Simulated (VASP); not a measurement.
# ScZn (Pm-3m) in VASP: notebook

The runs below take ScZn through single point, relaxation of cell and atoms, with PBEsol.

Everything below comes from runs of VASP 6.6.1. Logs are shortened: lines on timing, memory, paths and dates and some standing lists are left out, and cuts for length are marked.

### 1 The cell of the first run

Symmetry: Pm-3m, No. 221, cubic system. The conventional cell has a = 3.302 Å, b = 3.302 Å, c = 3.302 Å, α = 90.00°, β = 90.00°, γ = 90.00°. Sc (site symmetry m-3m) has 8 Zn at 2.86 Å and 6 Sc at 3.30 Å within 3.8 Å. Within 3.8 Å of Zn (site symmetry m-3m) lie 8 Sc at 2.86 Å and 6 Zn at 3.30 Å.

### 2 Single point, PBEsol

Contents of INCAR:

```
SYSTEM = ScZn
ALGO = Normal
EDIFF = 1E-7
ENCUT = 520
GGA = PS
ISIF = 2
ISMEAR = 0
LASPH = .True.
LCHARG = .False.
LREAL = .False.
LWAVE = .False.
NBANDS = 18
NELM = 100
PREC = Accurate
SIGMA = 0.1
```

Contents of KPOINTS:

```
k-points
0
Gamma
  12 12 12
  0 0 0
```

Contents of POSCAR:

```
ScZn
1.0
    3.3015905876      0.0000000000      0.0000000000
    0.0000000000      3.3015905876      0.0000000000
    0.0000000000      0.0000000000      3.3015905876
Sc Zn
1 1
Direct
    0.0000000000      0.0000000000      0.0000000000
    0.5000000000      0.5000000000      0.5000000000
```

Potentials or basis: VASP PAW PBE potentials, release 64 (Sc_sv, Zn).

The run is started by

```sh
> cat potpaw_PBE.64/Sc_sv/POTCAR potpaw_PBE.64/Zn/POTCAR > POTCAR
> mpirun -np 1 vasp_std > vasp.out
```

OUTCAR:

```text
SYSTEM = ScZn
   EDIFF = 1E-7
   ENCUT = 520
   GGA = PS
   ISIF = 2
   ISMEAR = 0
   LASPH = .True.
   LREAL = .False.
   NELM = 100
   PREC = Accurate

 ion  position               nearest neighbor table
   1  0.000  0.000  0.000-   2 2.86   2 2.86   2 2.86   2 2.86   2 2.86   2 2.86   2 2.86   2 2.86

   2  0.500  0.500  0.500-   1 2.86   1 2.86   1 2.86   1 2.86   1 2.86   1 2.86   1 2.86   1 2.86

  LATTYP: Found a simple cubic cell.
 ALAT       =     3.3015905876

  Lattice vectors:

 A1 = (   3.3015905876,   0.0000000000,   0.0000000000)
 A2 = (   0.0000000000,   3.3015905876,   0.0000000000)
 A3 = (   0.0000000000,   0.0000000000,   3.3015905876)

Analysis of symmetry for initial positions (statically):
=====================================================================
 Subroutine PRICEL returns:
 Original cell was already a primitive cell.

 Routine SETGRP: Setting up the symmetry group for a
 simple cubic supercell.

 Subroutine GETGRP returns: Found 48 space group operations
 (whereof 48 operations were pure point group operations)
 out of a pool of 48 trial point group operations.

The static configuration has the point symmetry O_h .

Analysis of symmetry for dynamics (positions and initial velocities):
=====================================================================
 Subroutine PRICEL returns:
 Original cell was already a primitive cell.

 Routine SETGRP: Setting up the symmetry group for a
 simple cubic supercell.

 Subroutine GETGRP returns: Found 48 space group operations
 (whereof 48 operations were pure point group operations)
 out of a pool of 48 trial point group operations.

The dynamic configuration has the point symmetry O_h .

 Subroutine INISYM returns: Found 48 space group operations
 (whereof 48 operations are pure point group operations),
 and found     1 'primitive' translations

----------------------------------------------------------------------------------------

                                     Primitive cell

  volume of cell :      35.9890

  direct lattice vectors                    reciprocal lattice vectors
     3.301590588  0.000000000  0.000000000     0.302884314  0.000000000  0.000000000
     0.000000000  3.301590588  0.000000000     0.000000000  0.302884314  0.000000000
     0.000000000  0.000000000  3.301590588     0.000000000  0.000000000  0.302884314

  length of vectors
     3.301590588  3.301590588  3.301590588     0.302884314  0.302884314  0.302884314

  position of ions in fractional coordinates (direct lattice)
[... 73 lines left out ...]
   ISPIN  =      1    spin polarized calculation?
   LNONCOLLINEAR =      F non collinear calculations
   LSORBIT =      F    spin-orbit coupling
   LASPH  =      T    aspherical Exc in radial PAW
   ENCUT  =  520.0 eV  38.22 Ry    6.18 a.u.   6.14  6.14  6.14*2*pi/ulx,y,z
   NELM   =    100;   NELMIN=  2; NELMDL= -5     # of ELM steps
   EDIFF  = 0.1E-06   stopping-criterion for ELM
   LREAL  =      F    real-space projection
   EDIFFG = 0.1E-05   stopping-criterion for IOM
   NSW    =      0    number of steps for IOM
   IBRION =     -1    ionic relax: 0-MD 1-quasi-New 2-CG
   NFREE  =      0    steps in history (QN), initial steepest desc. (CG)
   ISIF   =      2    stress and relaxation
   ISYM   =      2    0-nonsym 1-usesym 2-fastsym
   POTIM  = 0.5000    time-step for ionic-motion
   TEBEG  =    0.0;   TEEND  =   0.0 temperature during run
   PSTRESS=    0.0 pullay stress
   NELECT =      23.0000    total number of electrons
   NUPDOWN=      -1.0000    fix difference up-down
   EMIN   =  10.00;   EMAX   =-10.00  energy-range for DOS
   EFERMI =   0.00;   METHOD = LEGACY
   ISMEAR =     0;   SIGMA  =   0.10  broadening in eV -4-tet -1-fermi 0-gaus
   EFERMI_NEDOS =   21; number of points for ismear=-14 and -15
   IALGO  =     38    algorithm
   IMIX   =      4    mixing-type and parameters
     AMIX     =   0.40;   BMIX     =  1.00
     AMIX_MAG =   1.60;   BMIX_MAG =  1.00
  volume/ion in A,a.u.               =      17.99       121.43
  Fermi-wavevector in a.u.,A,eV,Ry     =   1.410136  2.664770 27.054948  1.988483
  Thomas-Fermi vector in A             =   2.532120
   LORBIT       =      0    0 simple, 1 ext, 2 COOP (PROOUT), +10 PAW based schemes
   GGA     = PS    functional components
   LHFCALC =     F    Hartree Fock is set to
   AEXX    =    0.0000 exact exchange contribution
   IVDW    =     0    specifies the selected vdW correction
   LEPSILON=     F    determine dielectric tensor
   LRPA    =     F    only Hartree local field effects (RPA)
 non-spin polarized calculation
 Gauss-broadening in eV      SIGMA  =   0.10
  energy-cutoff  :      520.00
  volume of cell :       35.99
 maximum number of plane-waves:       992
 NGX is ok and might be reduce to    28
   NGX = 13   NGY = 13   NGZ = 13

 number of electron      23.0000013 magnetization

 Free energy of the ion-electron system (eV)
  ---------------------------------------------------
  ext. energy  EPLUGINS =         0.00000000
  ---------------------------------------------------
  free energy    TOTEN  =        -8.96535356 eV

  energy without entropy =       -8.95431046  energy(sigma->0) =       -8.95983201

 E-fermi :   3.7787     XC(G=0): -11.1378

 val. band max:        3.7755646685   @ k =   0.3333   0.2500   0.0000
 cond. band min:       3.7865544054   @ k =   0.1667   0.1667   0.0000
 fundamental gap:      0.0109897368
 Fermi energy:         3.7787356836

 k-point     1 :       0.0000    0.0000    0.0000
  band No.  band energies     occupation
      1     -45.5533      2.00000
      2     -24.1860      2.00000
      3     -24.1860      2.00000
      4     -24.1860      2.00000
      5      -4.0038      2.00000
      6      -3.4287      2.00000
[... 481 lines left out ...]
      5      -3.3864      2.00000
      6      -3.3341      2.00000
[... 10 lines left out ...]
     17       9.6737      0.00000
     18      11.3965      0.00000

 [... further k-points ...]
[... 5 lines left out ...]
  --------------------------------------------------------------------------------------
  -------------------------------------------------------------------------------------
  Total        0.0436462      0.0436462      0.0436462      0.0000000      0.0000000     -0.0000000
  in kB        1.9430659      1.9430659      1.9430659      0.0000000      0.0000000     -0.0000000
  external PRESSURE =       1.9430659 kB  Pullay stress =       0.0000000 kB

 VOLUME and BASIS-vectors are now :
 -----------------------------------------------------------------------------
  energy-cutoff  :      520.00
  volume of cell :       35.99
      direct lattice vectors                 reciprocal lattice vectors
     3.301590588  0.000000000  0.000000000     0.302884314  0.000000000  0.000000000
     0.000000000  3.301590588  0.000000000     0.000000000  0.302884314  0.000000000
     0.000000000  0.000000000  3.301590588     0.000000000  0.000000000  0.302884314

 POSITION                                       TOTAL-FORCE (eV/Angst)
 -----------------------------------------------------------------------------------
      0.00000      0.00000      0.00000         0.000000      0.000000      0.000000
      1.65080      1.65080      1.65080         0.000000      0.000000      0.000000
 -----------------------------------------------------------------------------------
    total drift:                                0.000000      0.000000      0.000000

  FREE ENERGIE OF THE ION-ELECTRON SYSTEM (eV)
  ---------------------------------------------------
  free  energy   TOTEN  =        -8.9653535629 eV

  energy  without entropy=       -8.9543104617  energy(sigma->0) =       -8.95983201
```

Run time: 38 s. Hardware: 1 thread of AMD EPYC 9R45 (Zen 5), shared host; peak memory 0.17 GiB.

What came out:

```yaml
Free_energy: -8.9654 eV
Pressure: 0.2 GPa
Band_gap_on_the_k_mesh: zero (an odd number of electrons rules out a gap without spin polarisation)
```

Levels at points of the mesh, in eV from the Fermi level:
```tsv
k point	band 10	band 11	band 12	band 13	band 14	band 15
(0.00, 0.00, 0.00)	-6.88	0.09	0.09	3.07	3.07	3.07
(0.50, 0.00, 0.00)	-4.43	-3.70	0.37	1.26	1.26	3.10
(0.50, 0.50, 0.00)	-3.61	-0.57	-0.57	0.28	2.22	2.22
(0.50, 0.50, 0.50)	-1.76	-1.76	-1.76	0.95	3.90	3.90
```

Caveat: the PAW data sets were made with another functional, which shifts forces and pressure a little.

### 3 Relaxation of cell and atoms, PBEsol

This run uses another cell than the first one, of 18.80 Å³/atom.

Contents of INCAR:

```
SYSTEM = ScZn
ALGO     = Normal         ! electronic algorithm
EDIFF    = 1E-6           ! SCF threshold, eV
EDIFFG   = -0.005         ! ionic threshold
ENCUT    = 600            ! plane-wave cutoff, eV
GGA      = PS             ! functional
IBRION   = 2              ! ionic algorithm
ISIF     = 3              ! what is computed and relaxed
ISMEAR   = 0              ! smearing method
LASPH    = .True.         ! aspherical terms in the spheres
LCHARG   = .False.        ! write CHGCAR
LREAL    = .False.        ! projectors in reciprocal space
LWAVE    = .False.        ! write WAVECAR
NELM     = 100            ! most SCF steps
NSW      = 100            ! ionic steps
PREC     = Accurate       ! precision mode
SIGMA    = 0.1            ! smearing width, eV
```

KPOINTS is that of step 2.

Contents of POSCAR:

```
ScZn
1.0
    3.3500000000      0.0000000000      0.0000000000
    0.0000000000      3.3500000000      0.0000000000
    0.0000000000      0.0000000000      3.3500000000
Sc Zn
1 1
Direct
    0.0000000000      0.0000000000      0.0000000000
    0.5000000000      0.5000000000      0.5000000000
```

Potentials or basis: VASP PAW PBE potentials, release 64 (Sc_sv, Zn).

The run is started by

```sh
> cat potpaw_PBE.64/Sc_sv/POTCAR potpaw_PBE.64/Zn/POTCAR > POTCAR
> mpirun -np 1 vasp_std > vasp.out
```

Run time: 1.7 min. Hardware: 1 thread of AMD EPYC 9R45 (Zen 5), shared host; peak memory 0.19 GiB.

Results (log left out):

```
Free energy                           : -8.9661 eV
Relaxed volume                        : 18.04 Å³/atom
Relaxed cell                          : a = 3.304 Å, b = 3.304 Å, c = 3.304 Å, α = 90.00°, β = 90.00°, γ = 90.00°
Space group after relaxing (to 0.1 Å) : Pm-3m (No. 221)
Energy gained by relaxing             : 7.8 meV/atom
Ionic steps                           : 5
Pressure after relaxing               : 0.0 GPa
Band gap on the k mesh                : zero (an odd number of electrons rules out a gap without spin polarisation)
```

The path:
```csv
step,energy change (eV),largest force (eV/Å),pressure (GPa),volume (Å³)
1,0.0000,0.0000,-3.19,37.60
2,-0.0138,0.0000,1.23,35.59
3,-0.0155,0.0000,-0.11,36.09
4,-0.0155,0.0000,0.06,36.04
5,-0.0155,0.0000,0.01,36.08
```

Final structure:
```
CELL_PARAMETERS angstrom
3.30430 0.00000 0.00000
0.00000 3.30430 0.00000
0.00000 0.00000 3.30430
ATOMIC_POSITIONS crystal
Sc 0.00000 0.00000 0.00000
Zn 0.50000 0.50000 0.50000
```

Levels at points of the mesh, in eV from the Fermi level:
| k point | band 10 | band 11 | band 12 | band 13 | band 14 | band 15 |
| --- | --- | --- | --- | --- | --- | --- |
| (0.00, 0.00, 0.00) | -6.88 | 0.09 | 0.09 | 3.06 | 3.06 | 3.06 |
| (0.50, 0.00, 0.00) | -4.42 | -3.69 | 0.37 | 1.26 | 1.26 | 3.09 |
| (0.50, 0.50, 0.00) | -3.60 | -0.57 | -0.57 | 0.28 | 2.22 | 2.22 |
| (0.50, 0.50, 0.50) | -1.76 | -1.76 | -1.76 | 0.94 | 3.89 | 3.89 |

Caveat: the PAW data sets were made with another functional, which shifts forces and pressure a little.

### 4 Single point, PBEsol

This run uses another cell than the first one, of 18.80 Å³/atom.

Contents of INCAR:

```
SYSTEM = ScZn
  ALGO = Normal
  EDIFF = 1E-7
  ENCUT = 520
  GGA = PS
  ISIF = 2
  ISMEAR = 0
  LASPH = .TRUE.
  LCHARG = .TRUE.
  LELF = .TRUE.
  LREAL = .FALSE.
  LVHAR = .TRUE.
  LWAVE = .FALSE.
  NBANDS = 18
  NELM = 100
  PREC = Accurate
  SIGMA = 0.1
```

Contents of KPOINTS:

```
k-points
0
G
  6 6 6
  0 0 0
```

POSCAR is that of step 3.

The run is started by

```sh
> cat potpaw_PBE.64/Sc_sv/POTCAR potpaw_PBE.64/Zn/POTCAR > POTCAR
> mpirun -np 1 vasp_std > vasp.out
```

It took 12 s on 1 thread of AMD EPYC 9R45 (Zen 5), shared host; peak memory 0.13 GiB.

Results (log left out):

```
Free energy            : -8.9649 eV
Pressure               : -3.2 GPa
Band gap on the k mesh : zero (an odd number of electrons rules out a gap without spin polarisation)
```

Levels at points of the mesh, in eV from the Fermi level:
```tsv
k point	band 10	band 11	band 12	band 13	band 14	band 15
(0.00, 0.00, 0.00)	-6.86	0.06	0.06	2.88	2.88	2.88
(0.50, 0.00, 0.00)	-4.43	-3.63	0.35	1.19	1.19	2.91
(0.50, 0.50, 0.00)	-3.56	-0.61	-0.61	0.21	2.09	2.09
(0.50, 0.50, 0.50)	-1.69	-1.69	-1.69	0.74	3.66	3.66
```

Caveat: the cell stands under tension; the PAW data sets were made with another functional, which shifts forces and pressure a little.

### 5 Summary

```tsv
task	cell	k mesh	cutoff (eV)	gap on the mesh (eV)	pressure (GPa)
single point	a = 3.302 Å, 2 atoms	12 × 12 × 12	520	none	0.2
relaxation of cell and atoms	relaxed from a = 3.350 Å, 2 atoms	12 × 12 × 12	600	none	0.0
single point	a = 3.350 Å, 2 atoms	6 × 6 × 6	520	none	-3.2
```

Alike in all rows: level PBEsol; potentials or basis VASP PAW PBE potentials, release 64 (Sc_sv, Zn); no spin polarisation; smearing gaussian 0.1 eV.

Caveats: the PAW data sets were made with another functional, which shifts forces and pressure a little; the cell stands under tension (at least some runs).

Absolute energies hang on the potentials; compare differences alone.

The gap in the log of VASP goes by the Fermi energy; the results here count the filled bands.